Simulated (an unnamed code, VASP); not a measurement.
# Na35Br12O12 (V_Na hop (4.5 A)) in two plane-wave programs, part 2 of 2

Aim: how closely do two programs agree when they are given the same cell, functional and k mesh? The unnamed-code run is a path of several images between two structures; VASP solves one of them, and the two are compared there.

VASP 6.6.1 and the unnamed code.

So far. Step 3 (VASP: single point, PBEsol, pair 1): The run ends at a pressure of 0.15 GPa, with forces up to 0.83 eV/Å.

## 6. VASP: single point, PBEsol, pair 2

Level of this step: PBEsol, spin-polarised from a ferromagnetic start; plane waves and PAW (Na_pv, Br, O) (VASP).

The same cell, functional and mesh now go to VASP, with its own data sets.

Contents of INCAR:

```
SYSTEM = Na35Br12O12
PREC = Accurate
ENCUT = 520
EDIFF = 1E-06
NELM = 200
ISMEAR = 0
SIGMA = 0.01
LREAL = Auto
ALGO = Normal
GGA = PS
NBANDS = 248
ISPIN = 2
MAGMOM = 0 0 0 -0 -0 -0 -0 -0 -0 0 0 -0 -0 0 -0 -0 -0 -0 -0 0 -0 -0 -0 -0 -0 -0 0 -0 0 0 -0 -0 -0 -0 -0 0 0 0 0 0 0 0 0 0 0 0 0 0.02 0.01 0.22 0.01 0.02 0.01 0.22 0.34 0.02 0.01 0 0.01
LORBIT = 11
LWAVE = .FALSE.
LCHARG = .FALSE.
ISIF = 2
ISYM = 0
NUPDOWN = 1
LASPH = .TRUE.
GGA_COMPAT = .FALSE.
NCORE = 2
```

Contents of POSCAR:

```
Na35Br12O12
1.0
    9.0840647145      4.5420323573      0.0000000000
   -9.0840647145      9.0840647145      0.0000000000
    0.0000000000      0.0000000000      9.0840647145
Na Br O
35 12 12
Direct
    0.1634745436      0.1638576320      0.2536309540
    0.5016109869      0.0035960407      0.2539612027
    0.8330338424      0.3280836748      0.2537410369
    0.1571249631      0.4230851996      0.2652997392
    0.4915567506      0.2574104662      0.2545116171
    0.8322999565      0.0840666255      0.2526402081
    0.9995596685      0.2496679704      0.0038639091
    0.3327438500      0.0839565427      0.0020695581
    0.6650473685      0.4168104755      0.0034566024
    0.1644784995      0.1659976432      0.7495543255
    0.5008037125      0.0020181861      0.7492240769
    0.8300982989      0.3345051761      0.7510954858
    0.1631428272      0.4178746100      0.7585811216
    0.4986020549      0.2505853277      0.7488938282
    0.8325201222      0.0839565427      0.7575903757
    0.9975781767      0.2476864785      0.5058308306
    0.3324502956      0.0838831541      0.5019779298
    0.6556536294      0.4244795828      0.4973544489
    0.2656666822      0.6478744393      0.0363273502
    0.8332907024      0.8406112139      0.2539612027
    0.1742245037      0.9102386351      0.2544015342
    0.5095369542      0.7437933215      0.2638686618
    0.8326668994      0.5840997578      0.2487873073
    0.9994862799      0.7513523459      0.0032694615
    0.3967386972      0.5200315221      0.0343458584
    0.6657812543      0.9185315453      0.0038969339
    0.1649041533      0.6637997625      0.7412981096
    0.4999157106      0.5041098683      0.7412981096
    0.8348685570      0.8334374796      0.7508753201
    0.1665920908      0.9172472451      0.7490039111
    0.5017577641      0.7501047399      0.7595718675
    0.8325935108      0.5839162864      0.7547282208
    0.0092469619      0.7436098500      0.4973544489
    0.3324502956      0.5844300065      0.4862360781
    0.6671022489      0.9195222912      0.5058308306
    0.9971209658      0.0005115184      0.0034235775
    0.3255517685      0.3041956899      0.9944187980
    0.6681296891      0.1673626709      0.0035887019
    0.9985069826      0.0007967065      0.5029686758
    0.3269461517      0.3393855170      0.5105643944
    0.6666619174      0.1669957280      0.5029686758
    0.9883312148      0.4947124598      0.9992635455
    0.3404496515      0.8635634942      0.9945068643
    0.6762391279      0.6725513514      0.9994011491
    0.0037428179      0.4990056921      0.5130963007
    0.3380278282      0.8285571386      0.5103442287
    0.6610623682      0.6690213604      0.5134265493
    0.0009540516      0.2505119391      0.2549519486
    0.3326704614      0.0838831541      0.2557225287
    0.6767895423      0.4121503003      0.2516494622
    0.9977249538      0.2501449962      0.7546181380
    0.3325970728      0.0839198484      0.7482333310
    0.6620384364      0.4185351073      0.7513156516
    0.9886981577      0.7556455782      0.2513192136
    0.3324502956      0.5837695092      0.2382193509
    0.6643134826      0.9171738565      0.2549519486
    0.0030089320      0.7493708540      0.7514257345
    0.3321567413      0.5840263693      0.8005226987
    0.6673958032      0.9177242709      0.7547282208
```

Contents of KPOINTS:

```
Points of the shifted mesh
1
Reciprocal
 0.2500000000  0.2500000000  0.2500000000 1
```

Potentials, in the order of the species: Na_pv, Br and O (PBE family, release 64).

Command:

```
mpirun -np 8 vasp_std
```

Log:

```text
[banner, memory and clock lines left out]
running    8 mpi-ranks, on    1 nodes
[...]
[... a notice as in an earlier step ...]

 LDA part: xc-table for (Slater+PW92), standard interpolation
 POSCAR, INCAR and KPOINTS ok, starting setup
[...]
entering main loop
       N       E                     dE             d eps       ncg     rms          rms(c)
DAV:   1     0.522645537830E+04    0.52265E+04   -0.18873E+05   992   0.183E+03
DAV:   2     0.749245792395E+03   -0.44772E+04   -0.43225E+04  1000   0.517E+02
DAV:   3    -0.165868669210E+03   -0.91511E+03   -0.88529E+03  1144   0.225E+02
DAV:   4    -0.261030415991E+03   -0.95162E+02   -0.93606E+02  1160   0.645E+01
[...]
DAV:  22    -0.212502348055E+03   -0.34997E-05   -0.60096E-05  1128   0.276E-02    0.542E-02
DAV:  23    -0.212502386742E+03   -0.38687E-04   -0.25086E-05   872   0.236E-02    0.434E-02
DAV:  24    -0.212502387413E+03   -0.67120E-06   -0.64732E-06   848   0.145E-02
   1 F= -.21250239E+03 E0= -.21250239E+03  d E =-.934418E-06  mag=     1.0000
```

OUTCAR, selected parts (step 6):

```text
  FREE ENERGIE OF THE ION-ELECTRON SYSTEM (eV)
  ---------------------------------------------------
  free  energy   TOTEN  =      -212.5023874129 eV

  energy  without entropy=     -212.5023864785  energy(sigma->0) =     -212.50238695

 magnetization (x)
# of ion       s       p       d       tot
------------------------------------------
    1       -0.000   0.001   0.000   0.000
    2       -0.000   0.001   0.000   0.001
    3       -0.001   0.004   0.000   0.004
    4       -0.001  -0.000   0.000  -0.001
    5       -0.001  -0.000   0.000  -0.001
    6       -0.000  -0.000   0.000  -0.000
    7       -0.000  -0.000   0.000  -0.000
    8       -0.000  -0.000   0.000  -0.000
    9       -0.001  -0.000   0.000  -0.001
   10       -0.000   0.000   0.000   0.000
   11       -0.000   0.000   0.000   0.000
   12       -0.000   0.000   0.000   0.000
   13       -0.000   0.000   0.000  -0.000
[...]
--------------------------------------------------
tot         -0.004   0.785  -0.001   0.780

[... 1 part as in an earlier step ...]

[... 1 further part left out ...]
[key lines of the parts left out:]
E-fermi :   0.8464
```

The run ends at a pressure of 0.36 GPa, with forces up to 0.45 eV/Å.

## 7. Side by side

What differs besides the data sets and the points named for the pairs above, as far as they apply: the data sets hold 471 valence electrons in the unnamed code (on its default PAW (the set named soft_2) files) and 401 in VASP. Total energies have different zeros and are not compared.

Forces on 10 of the 59 atoms, those with the largest forces and the largest differences (eV/Å; atoms numbered as in POSCAR):

| atom | unnamed code x, y, z | VASP x, y, z |
| --- | --- | --- |
| Na4 | 0.027, 0.005, -0.063 | 0.024, 0.005, -0.061 |
| Na13 | 0.014, 0.010, 0.078 | 0.014, 0.013, 0.075 |
| Na19 | -0.315, -0.290, 0.080 | -0.329, -0.291, 0.067 |
| Na22 | -0.033, -0.004, -0.059 | -0.032, -0.008, -0.058 |
| Na25 | 0.314, 0.301, 0.074 | 0.329, 0.300, 0.063 |
| Na28 | -0.003, -0.002, -0.053 | -0.010, -0.002, -0.057 |
| Na31 | -0.018, -0.013, 0.076 | -0.020, -0.019, 0.075 |
| O50 | -0.012, -0.001, -0.013 | -0.030, 0.006, -0.017 |
| O54 | 0.007, 0.004, -0.011 | 0.031, 0.007, -0.008 |
| O55 | 0.001, 0.003, 0.005 | 0.000, 0.003, 0.027 |

The forces differ by 4.7 meV/Å r.m.s., which is 9.4 % of the r.m.s. force of 0.050 eV/Å (both taken over all components). VASP's last cycles still show a density residual of 4e-03, so its state may not be settled. Moments aren't recorded for both runs of this pair, so they may hold unlike magnetic states.

## 8. The unnamed code: path of images, PBEsol

A single point takes one fixed geometry, so differences don't come from the geometry; what else differs is listed under the comparison.

The unnamed-code run is a path of several images between two structures; VASP solves one of them, and the two are compared there.

This is the run of step 2 again, met here at its other cell.

## 9. VASP: single point, PBEsol, pair 3

The same cell, functional and mesh now go to VASP, with its own data sets.

INCAR is that of step 6.

Contents of POSCAR:

```
Na35Br12O12
1.0
    9.0840647145      4.5420323573      0.0000000000
   -9.0840647145      9.0840647145      0.0000000000
    0.0000000000      0.0000000000      9.0840647145
Na Br O
35 12 12
Direct
    0.1612714183      0.1582441391      0.2519797108
    0.5091700113      0.0114853137      0.2509889649
    0.8365564945      0.3324869899      0.2561628603
    0.1754721097      0.4119301345      0.2728954579
    0.4909696419      0.2591350980      0.2536309540
    0.8349419456      0.0820851337      0.2508788820
    0.9993395027      0.2509889649      0.0035116439
    0.3345785646      0.0828190196      0.0035887019
    0.6649739799      0.4122236889      0.9986349723
    0.1661590981      0.1650472610      0.7549483866
    0.5022714842      0.9999633057      0.7561592983
    0.8301716875      0.3330374043      0.7452610932
    0.1654912620      0.4132878234      0.7427291870
    0.4994093293      0.2497413590      0.7495543255
    0.8345016141      0.0826355481      0.7583609559
    0.9957434620      0.2428795261      0.5045098361
    0.3348721190      0.0830024910      0.5036291730
    0.6532318061      0.4256904945      0.4949326256
    0.4884744300      0.5548544062      0.1161374377
    0.8250344865      0.8319697079      0.2567132746
    0.1774536015      0.9089543348      0.2529704568
    0.4737233241      0.7608194735      0.2662904852
    0.8405194781      0.5822650432      0.2497780533
    0.0146777172      0.7469490307      0.0041831494
    0.2515026850      0.5720640297      0.0100946000
    0.6691571293      0.9145318674      0.0033905527
    0.1721696233      0.6690837407      0.7432796014
    0.4956298171      0.4997579251      0.7510954858
    0.8408790822      0.8341750349      0.7451510103
    0.1699679657      0.9168803021      0.7529668948
    0.5024916500      0.7490772997      0.7556088839
    0.8352354999      0.5830356233      0.7469123364
    0.0148244944      0.7431328242      0.4970242003
    0.3344317875      0.5842098407      0.4958132886
    0.6696708494      0.9196690684      0.5053904991
    0.0028181217      0.0011778868      0.0034455941
    0.3300725055      0.3319879476      0.0008806630
    0.6671756375      0.1659682878      0.0031813952
    0.0012131133      0.0000572431      0.5029686758
    0.3289349824      0.3314558803      0.5104543116
    0.6676893576      0.1667021736      0.5024182614
    0.9692501824      0.4870800468      0.9924042813
    0.3392020456      0.8384279034      0.9997534144
    0.7091539088      0.6846054267      0.9838178167
    0.0035960407      0.4957765943      0.5079224053
    0.3388351026      0.8356391372      0.5134265493
    0.6608788968      0.6696635105      0.5057207477
    0.0022750462      0.2485304473      0.2544015342
    0.3347253418      0.0839565427      0.2539612027
    0.6719458956      0.4166636983      0.2465856497
    0.9985322283      0.2482001986      0.7536273920
    0.3348721190      0.0836629883      0.7535173092
    0.6615247163      0.4171407242      0.7477929994
    0.9907530381      0.7557189668      0.2525301252
    0.3301752495      0.5832557891      0.2448243237
    0.6630658766      0.9172472451      0.2542914513
    0.0077058016      0.7494442426      0.7486736625
    0.3300284723      0.5815678516      0.7687087465
    0.6701845695      0.9171004679      0.7540677236
```

KPOINTS is that of step 6.

Command:

```
mpirun -np 8 vasp_std
```

Log:

```text
[... set-up lines as in an earlier step ...]
 entering main loop
       N       E                     dE             d eps       ncg     rms          rms(c)
DAV:   1     0.522144334602E+04    0.52214E+04   -0.18886E+05   992   0.183E+03
DAV:   2     0.743905030732E+03   -0.44775E+04   -0.43186E+04  1008   0.517E+02
DAV:   3    -0.167011169117E+03   -0.91092E+03   -0.87977E+03  1136   0.225E+02
DAV:   4    -0.261166723591E+03   -0.94156E+02   -0.92627E+02  1152   0.639E+01
[...]
DAV:  41    -0.212740766398E+03   -0.22024E-05   -0.50829E-06  1120   0.784E-03    0.293E-02
DAV:  42    -0.212740765347E+03    0.10512E-05   -0.97334E-07   800   0.120E-02    0.203E-02
DAV:  43    -0.212740764540E+03    0.80670E-06   -0.21802E-06   856   0.147E-02
   1 F= -.21274076E+03 E0= -.21274076E+03  d E =-.273160E-05  mag=     1.0000
```

Hardware: 8 MPI ranks of AMD EPYC 9R45 (Zen 5), shared host.

From OUTCAR (step 9):

```text
  FREE ENERGIE OF THE ION-ELECTRON SYSTEM (eV)
  ---------------------------------------------------
  free  energy   TOTEN  =      -212.7407645401 eV

  energy  without entropy=     -212.7407618085  energy(sigma->0) =     -212.74076317

 magnetization (x)
# of ion       s       p       d       tot
------------------------------------------
    1       -0.000   0.001   0.000   0.000
    2       -0.000   0.001   0.000   0.001
    3       -0.001   0.002   0.000   0.002
    4       -0.001  -0.000   0.000  -0.001
    5       -0.000  -0.000   0.000  -0.001
    6       -0.000  -0.000   0.000  -0.000
    7       -0.000  -0.000   0.000  -0.000
    8       -0.000  -0.000   0.000  -0.000
    9       -0.001  -0.000   0.000  -0.001
   10       -0.000   0.000   0.000   0.000
   11       -0.000   0.001   0.000   0.000
   12       -0.000   0.000   0.000   0.000
   13       -0.000   0.000   0.000  -0.000
[...]
--------------------------------------------------
tot         -0.005   0.787  -0.001   0.782

[... 1 part as in an earlier step ...]

[... 1 further part left out ...]
[key lines of the parts left out:]
E-fermi :   0.8182
```

The run ends at a pressure of 0.30 GPa, with forces up to 1.0 eV/Å.

## 10. Differences

What differs besides the data sets and the points named for the pairs above, as far as they apply: the data sets hold 471 valence electrons in the unnamed code (on its default PAW (the set named soft_2) files) and 401 in VASP. Total energies have different zeros and are not compared.

Forces on 8 of the 59 atoms, those with the largest forces and the largest differences (eV/Å; atoms numbered as in POSCAR):

| atom | unnamed code x, y, z | VASP x, y, z |
| --- | --- | --- |
| Na9 | 0.115, -0.015, -0.044 | 0.113, -0.019, -0.047 |
| Na19 | 0.744, -0.399, 0.551 | 0.777, -0.397, 0.533 |
| Na22 | -0.068, -0.018, -0.083 | -0.071, -0.019, -0.083 |
| Na25 | -0.131, 0.375, -0.030 | -0.139, 0.372, -0.035 |
| Na31 | 0.011, -0.038, 0.097 | 0.012, -0.041, 0.098 |
| O50 | -0.071, 0.019, -0.047 | -0.088, 0.020, -0.047 |
| O55 | -0.022, -0.014, 0.058 | -0.052, -0.017, 0.077 |
| O58 | -0.012, -0.021, -0.126 | -0.005, -0.016, -0.126 |

The forces differ by 5.1 meV/Å r.m.s., which is 5.8 % of the r.m.s. force of 0.087 eV/Å (both taken over all components). VASP's last cycles still show a density residual of 2e-03, so its state may not be settled. Moments aren't recorded for both runs of this pair, so they may hold unlike magnetic states.

## 11. Summary of results

- r.m.s. force difference (single point, PBEsol, pair 1): 4.6 meV/Å
- r.m.s. force difference (single point, PBEsol, pair 2): 4.7 meV/Å
- r.m.s. force difference (single point, PBEsol, pair 3): 5.1 meV/Å

The r.m.s. force difference is 5.1 meV/Å (single point, PBEsol, pair 3), within the 12 meV/Å picked in this series as the mark of a large difference. The data sets hold unlike numbers of valence electrons (471 in the unnamed code and 401 in VASP), so part of the differences may come from the potentials. 4 further pairs of this series are not shown here. How closely two codes agree says nothing of how well the functional describes the real material.

[Lines on the potential files, build, host, timing and source positions are cut from VASP's logs without a mark.]

[Logs are printed without paths, hosts, clocks, repeated set-up lines and the standing remarks that a program may print on its own settings, such as how far it seeks lower states.]

[Hosts, paths, dates, database ids (printed as entryN), source tags and the programs' standing remarks are cut or masked in the printed files.]

[VASP runs that did not converge can be left out without a line of their own.]
